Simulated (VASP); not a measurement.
# ErPd (Pm-3m) in VASP: single point with r2SCAN

Aim: the single point of ErPd with r2SCAN.

Everything below comes from runs of VASP 6.6.1. Logs are shortened: lines on timing, memory, paths and dates and some standing lists are left out, and cuts for length are marked.

### Step 1. The cell of the first run

The structure is cubic, space group Pm-3m (No. 221). The conventional cell has a = 3.453 Å, b = 3.453 Å, c = 3.453 Å, α = 90.00°, β = 90.00°, γ = 90.00°. Within 3.9 Å of Er (site symmetry m-3m) lie 8 Pd at 2.99 Å and 6 Er at 3.45 Å. Within 3.9 Å of Pd (site symmetry m-3m) lie 8 Er at 2.99 Å and 6 Pd at 3.45 Å.

### Step 2. Single point, r2SCAN, collinear spin, ferromagnetic start

The input, POSCAR:

```
ErPd
1.0
    3.4530626700      0.0000000000      0.0000000000
    0.0000000000      3.4530626700      0.0000000000
    0.0000000000      0.0000000000      3.4530626700
Er Pd
1 1
Direct
    0.0000000000      0.0000000000      0.0000000000
    0.5000000000      0.5000000000      0.5000000000
```

The input, INCAR.step1:

```
PREC = Accurate
ENCUT = 520
ISMEAR = -1
SIGMA = 0.05
LREAL = F
LASPH = T
NELM = 150
ISPIN = 2
MAGMOM = 3 0
LMAXMIX = 6
NBANDS = 27
GGA = PE
ALGO = Normal
EDIFF = 1E-4
LWAVE = T
LCHARG = F
```

The input, INCAR.step2:

```
PREC = Accurate
ENCUT = 520
EDIFF = 1E-7
ISMEAR = -1
SIGMA = 0.05
LREAL = F
LASPH = T
NELM = 150
ALGO = Normal
ISIF = 2
LWAVE = F
LCHARG = F
ISPIN = 2
MAGMOM = 3 0
LORBIT = 11
LMAXMIX = 6
METAGGA = R2SCAN
LMIXTAU = T
NBANDS = 27
ISTART = 1
```

The input, KPOINTS:

```
Automatic mesh
0
Gamma
  11 11 11
```

Potentials or basis: VASP PAW PBE potentials, release 64 (Er, Pd).

Started as:

```bash
cat potpaw_PBE.64/Er/POTCAR potpaw_PBE.64/Pd/POTCAR > POTCAR
cp INCAR.step1 INCAR
mpirun -np 1 vasp_std > vasp.out
cp INCAR.step2 INCAR
mpirun -np 1 vasp_std > vasp.out
```

OUTCAR:

```text
PREC = Accurate
   ENCUT = 520
   EDIFF = 1E-7
   ISMEAR = -1
   LREAL = F
   LASPH = T
   NELM = 150
   ISIF = 2
   ISPIN = 2
   LORBIT = 11
   METAGGA = R2SCAN
   ISTART = 1

 ion  position               nearest neighbor table
   1  0.000  0.000  0.000-   2 2.99   2 2.99   2 2.99   2 2.99   2 2.99   2 2.99   2 2.99   2 2.99

   2  0.500  0.500  0.500-   1 2.99   1 2.99   1 2.99   1 2.99   1 2.99   1 2.99   1 2.99   1 2.99

  LATTYP: Found a simple cubic cell.
 ALAT       =     3.4530626700

  Lattice vectors:

 A1 = (   3.4530626700,   0.0000000000,   0.0000000000)
 A2 = (   0.0000000000,   3.4530626700,   0.0000000000)
 A3 = (   0.0000000000,   0.0000000000,   3.4530626700)

Analysis of symmetry for initial positions (statically):
=====================================================================
 Subroutine PRICEL returns:
 Original cell was already a primitive cell.

 Routine SETGRP: Setting up the symmetry group for a
 simple cubic supercell.

 Subroutine GETGRP returns: Found 48 space group operations
 (whereof 48 operations were pure point group operations)
 out of a pool of 48 trial point group operations.

The static configuration has the point symmetry O_h .

Analysis of symmetry for dynamics (positions and initial velocities):
=====================================================================
 Subroutine PRICEL returns:
 Original cell was already a primitive cell.

 Routine SETGRP: Setting up the symmetry group for a
 simple cubic supercell.

 Subroutine GETGRP returns: Found 48 space group operations
 (whereof 48 operations were pure point group operations)
 out of a pool of 48 trial point group operations.

The dynamic configuration has the point symmetry O_h .

Analysis of structural, dynamic, and magnetic symmetry:
=====================================================================
 Subroutine PRICEL returns:
 Original cell was already a primitive cell.

 Routine SETGRP: Setting up the symmetry group for a
 simple cubic supercell.

 Subroutine GETGRP returns: Found 48 space group operations
 (whereof 48 operations were pure point group operations)
 out of a pool of 48 trial point group operations.

The overall configuration has the point symmetry O_h .

 Subroutine INISYM returns: Found 48 space group operations
 (whereof 48 operations are pure point group operations),
 and found     1 'primitive' translations

----------------------------------------------------------------------------------------

                                     Primitive cell

  volume of cell :      41.1731

  direct lattice vectors                    reciprocal lattice vectors
     3.453062670  0.000000000  0.000000000     0.289597988  0.000000000  0.000000000
     0.000000000  3.453062670  0.000000000     0.000000000  0.289597988  0.000000000
     0.000000000  0.000000000  3.453062670     0.000000000  0.000000000  0.289597988

  length of vectors
     3.453062670  3.453062670  3.453062670     0.289597988  0.289597988  0.289597988

  position of ions in fractional coordinates (direct lattice)
     0.000000000  0.000000000  0.000000000
     0.500000000  0.500000000  0.500000000

  ion indices of the primitive-cell ions
   primitive index   ion index
                 1           1
                 2           2

----------------------------------------------------------------------------------------

 KPOINTS: Automatic mesh

Automatic generation of k-mesh.
 Grid dimensions read from file:
 generate k-points for:   11   11   11

 Generating k-lattice:

  Cartesian coordinates                     Fractional coordinates (reciprocal lattice)
     0.026327090  0.000000000  0.000000000     0.090909091  0.000000000  0.000000000
     0.000000000  0.026327090  0.000000000     0.000000000  0.090909091  0.000000000
     0.000000000  0.000000000  0.026327090     0.000000000  0.000000000  0.090909091

  Length of vectors
     0.026327090  0.026327090  0.026327090

  Shift w.r.t. Gamma in fractional coordinates (k-lattice)
     0.000000000  0.000000000  0.000000000

 Subroutine IBZKPT returns following result:
 ===========================================

 Found     56 irreducible k-points:

 Following reciprocal coordinates:
            Coordinates               Weight
  0.000000  0.000000  0.000000      1.000000
  0.090909  0.000000  0.000000      6.000000
  0.181818  0.000000  0.000000      6.000000
  0.272727  0.000000  0.000000      6.000000
  0.363636  0.000000  0.000000      6.000000
  0.454545  0.000000  0.000000      6.000000
[... 16 lines left out ...]
  0.181818  0.090909  0.090909     24.000000
  0.272727  0.090909  0.090909     24.000000
 [... further k-points ...]
   k-points           NKPTS =     56   k-points in BZ     NKDIM =     56   number of bands    NBANDS=     27
   number of dos      NEDOS =    301   number of ions     NIONS =      2
   total plane-waves  NPLWV =  21952
   dimension x,y,z NGX =    28 NGY =   28 NGZ =   28
   dimension x,y,z NGXF=    56 NGYF=   56 NGZF=   56
   ions per type =               1   1
   NGX,Y,Z   is equivalent  to a cutoff of  13.48, 13.48, 13.48 a.u.
   NGXF,Y,Z  is equivalent  to a cutoff of  26.96, 26.96, 26.96 a.u.
 SYSTEM =  unknown system
   PREC   = accura    normal or accurate (medium, high low for compatibility)
   ISTART =      1    job   : 0-new  1-cont  2-samecut
   ICHARG =      0    charge: 1-file 2-atom 10-const
   ISPIN  =      2    spin polarized calculation?
   LNONCOLLINEAR =      F non collinear calculations
   LSORBIT =      F    spin-orbit coupling
   LASPH  =      T    aspherical Exc in radial PAW
   ENCUT  =  520.0 eV  38.22 Ry    6.18 a.u.   6.42  6.42  6.42*2*pi/ulx,y,z
   NELM   =    150;   NELMIN=  2; NELMDL=  0     # of ELM steps
   EDIFF  = 0.1E-06   stopping-criterion for ELM
   LREAL  =      F    real-space projection
   EDIFFG = 0.1E-05   stopping-criterion for IOM
   NSW    =      0    number of steps for IOM
   IBRION =     -1    ionic relax: 0-MD 1-quasi-New 2-CG
   NFREE  =      0    steps in history (QN), initial steepest desc. (CG)
   ISIF   =      2    stress and relaxation
   ISYM   =      2    0-nonsym 1-usesym 2-fastsym
   POTIM  = 0.5000    time-step for ionic-motion
   TEBEG  =    0.0;   TEEND  =   0.0 temperature during run
   PSTRESS=    0.0 pullay stress
   NELECT =      32.0000    total number of electrons
   NUPDOWN=      -1.0000    fix difference up-down
   EMIN   =  10.00;   EMAX   =-10.00  energy-range for DOS
   EFERMI =   0.00;   METHOD = LEGACY
   ISMEAR =    -1;   SIGMA  =   0.05  broadening in eV -4-tet -1-fermi 0-gaus
   EFERMI_NEDOS =   21; number of points for ismear=-14 and -15
   IALGO  =     38    algorithm
   IMIX   =      4    mixing-type and parameters
     AMIX     =   0.40;   BMIX     =  1.00
     AMIX_MAG =   1.60;   BMIX_MAG =  1.00
  volume/ion in A,a.u.               =      20.59       138.92
  Fermi-wavevector in a.u.,A,eV,Ry     =   1.505175  2.844369 30.824708  2.265552
  Thomas-Fermi vector in A             =   2.616058
   LORBIT       =     11    0 simple, 1 ext, 2 COOP (PROOUT), +10 PAW based schemes
   METAGGA = R2SCAN    functional components
   LHFCALC =     F    Hartree Fock is set to
   AEXX    =    0.0000 exact exchange contribution
   IVDW    =     0    specifies the selected vdW correction
   LEPSILON=     F    determine dielectric tensor
   LRPA    =     F    only Hartree local field effects (RPA)
 spin polarized calculation
  energy-cutoff  :      520.00
  volume of cell :       41.17
 maximum number of plane-waves:      1141
 NGX is ok and might be reduce to    28
   NGX = 13   NGY = 13   NGZ = 13

 number of electron      32.0000027 magnetization       2.8272392

 Free energy of the ion-electron system (eV)
  ---------------------------------------------------
  ext. energy  EPLUGINS =         0.00000000
  ---------------------------------------------------
  free energy    TOTEN  =       -61.24485284 eV

  energy without entropy =      -61.22470739  energy(sigma->0) =      -61.23478012

 E-fermi :   5.9324     XC(G=0): -12.6485

 val. band max:        5.9315785786   @ k =   0.4545   0.4545   0.0909
 cond. band min:       5.9427754007   @ k =   0.4545   0.4545   0.0000
 fundamental gap:      0.0111968221
 Fermi energy:         5.9323628889

 spin component 1

 k-point     1 :       0.0000    0.0000    0.0000
  band No.  band energies     occupation
      1     -46.5550      1.00000
      2     -19.5808      1.00000
      3     -19.5808      1.00000
      4     -19.5807      1.00000
      5      -0.9823      1.00000
      6       0.5234      1.00000
[... 19 lines left out ...]
     26      20.4769      0.00000
     27      21.3011      0.00000

 k-point     2 :       0.0909    0.0000    0.0000
  band No.  band energies     occupation
      1     -46.5534      1.00000
      2     -19.6135      1.00000
      3     -19.5787      1.00000
      4     -19.5786      1.00000
      5      -0.8245      1.00000
      6       0.5024      1.00000
[... 19 lines left out ...]
     26      20.6134      0.00000
     27      20.9301      0.00000

 k-point     3 :       0.1818    0.0000    0.0000
  band No.  band energies     occupation
      1     -46.5494      1.00000
      2     -19.7003      1.00000
      3     -19.5729      1.00000
      4     -19.5728      1.00000
      5      -0.3691      1.00000
      6       0.4583      1.00000
[... 594 lines left out ...]
      1     -46.5465      1.00000
      2     -19.6945      1.00000
      3     -19.6036      1.00000
      4     -19.5996      1.00000
      5      -0.0947      1.00000
      6       0.4664      1.00000
[... 19 lines left out ...]
     26      20.0439      0.00000
     27      21.2668      0.00000

 k-point    24 :       0.2727    0.0909    0.0909
  band No.  band energies     occupation
      1     -46.5412      1.00000
      2     -19.8038      1.00000
      3     -19.5940      1.00000
      4     -19.5918      1.00000
      5       0.4318      1.00000
      6       0.5109      1.00000
[... 19 lines left out ...]
     26      19.4226      0.00000
     27      21.3927      0.00000

 [... further k-points ...]

 spin component 2

 k-point     1 :       0.0000    0.0000    0.0000
  band No.  band energies     occupation
      1     -44.9674      1.00000
      2     -18.4806      1.00000
      3     -18.4806      1.00000
      4     -18.4804      1.00000
      5      -0.8811      1.00000
      6       1.2608      1.00000
[... 19 lines left out ...]
     26      20.7442      0.00000
     27      21.5916      0.00000

 k-point     2 :       0.0909    0.0000    0.0000
  band No.  band energies     occupation
      1     -44.9656      1.00000
      2     -18.5178      1.00000
      3     -18.4782      1.00000
      4     -18.4780      1.00000
      5      -0.7204      1.00000
      6       1.3020      1.00000
[... 19 lines left out ...]
     26      20.8350      0.00000
     27      21.1861      0.00000

 k-point     3 :       0.1818    0.0000    0.0000
  band No.  band energies     occupation
      1     -44.9610      1.00000
      2     -18.6165      1.00000
      3     -18.4718      1.00000
      4     -18.4717      1.00000
      5      -0.2575      1.00000
      6       1.4169      1.00000
[... 594 lines left out ...]
      1     -44.9576      1.00000
      2     -18.6100      1.00000
      3     -18.5068      1.00000
      4     -18.5019      1.00000
      5       0.0201      1.00000
      6       1.5451      1.00000
[... 19 lines left out ...]
     26      20.2375      0.00000
     27      21.4688      0.00000

 k-point    24 :       0.2727    0.0909    0.0909
  band No.  band energies     occupation
      1     -44.9516      1.00000
      2     -18.7336      1.00000
      3     -18.4960      1.00000
      4     -18.4933      1.00000
      5       0.6622      1.00000
      6       1.6837      1.00000
[... 19 lines left out ...]
     26      19.6117      0.00000
     27      21.5902      0.00000

 [... further k-points ...]
[... 5 lines left out ...]
  --------------------------------------------------------------------------------------
  -------------------------------------------------------------------------------------
  Total        0.2229072      0.2229072      0.2229072     -0.0000000     -0.0000000      0.0000000
  in kB        8.6740379      8.6740379      8.6740379     -0.0000000     -0.0000000      0.0000000
  external PRESSURE =       8.6740379 kB  Pullay stress =       0.0000000 kB

 VOLUME and BASIS-vectors are now :
 -----------------------------------------------------------------------------
  energy-cutoff  :      520.00
  volume of cell :       41.17
      direct lattice vectors                 reciprocal lattice vectors
     3.453062670  0.000000000  0.000000000     0.289597988  0.000000000  0.000000000
     0.000000000  3.453062670  0.000000000     0.000000000  0.289597988  0.000000000
     0.000000000  0.000000000  3.453062670     0.000000000  0.000000000  0.289597988

 POSITION                                       TOTAL-FORCE (eV/Angst)
 -----------------------------------------------------------------------------------
      0.00000      0.00000      0.00000         0.000000      0.000000      0.000000
      1.72653      1.72653      1.72653         0.000000      0.000000      0.000000
 -----------------------------------------------------------------------------------
    total drift:                               -0.000000      0.000000      0.000000

  FREE ENERGIE OF THE ION-ELECTRON SYSTEM (eV)
  ---------------------------------------------------
  free  energy   TOTEN  =       -61.2448528449 eV

  energy  without entropy=      -61.2247073857  energy(sigma->0) =      -61.23478012

 total charge

# of ion       s       p       d       f       tot
--------------------------------------------------
    1        2.116   5.779   0.455  11.095  19.446
    2        0.653   0.360   8.527   0.000   9.539
--------------------------------------------------
tot          2.769   6.139   8.982  11.095  28.985

 magnetization (x)

# of ion       s       p       d       f       tot
--------------------------------------------------
    1        0.003  -0.033   0.019   2.794   2.784
    2       -0.006  -0.004  -0.005   0.000  -0.015
--------------------------------------------------
tot         -0.003  -0.037   0.015   2.794   2.769
```

Wall time 6.5 min (1 thread of Intel Xeon 6975P-C (Granite Rapids), shared host); peak memory 0.27 GiB.

Results:

* Free energy: -61.2449 eV
* Pressure: 0.9 GPa
* Net moment: 2.83 μB per cell
* Site moments: Er +2.78; Pd -0.01 μB
* Valence electrons inside the program's atomic spheres: Er 19.45; Pd 9.54

Levels at points of the mesh, in eV from the Fermi level:
Spin up:
```
           k point  band 14  band 15  band 16  band 17  band 18  band 19  band 20  band 21
(0.00, 0.00, 0.00)    -4.17    -3.03    -3.03    -3.03     1.85     1.85     6.00     6.00
```
Spin down:
```tsv
k point	band 11	band 12	band 13	band 14	band 15	band 16	band 17	band 18
(0.00, 0.00, 0.00)	-3.03	-2.69	-2.69	-2.68	0.14	0.14	0.15	2.04
```

Caveat: the magnetic or orbital state may not be the lowest; the PAW data sets were made with another functional, which shifts forces and pressure a little; spin-orbit coupling is left out, which moves the levels of the heavy elements; semilocal functionals describe open f shells poorly, which spoils levels, moments and volumes. The state reached can hang on the start; a lower one may exist.
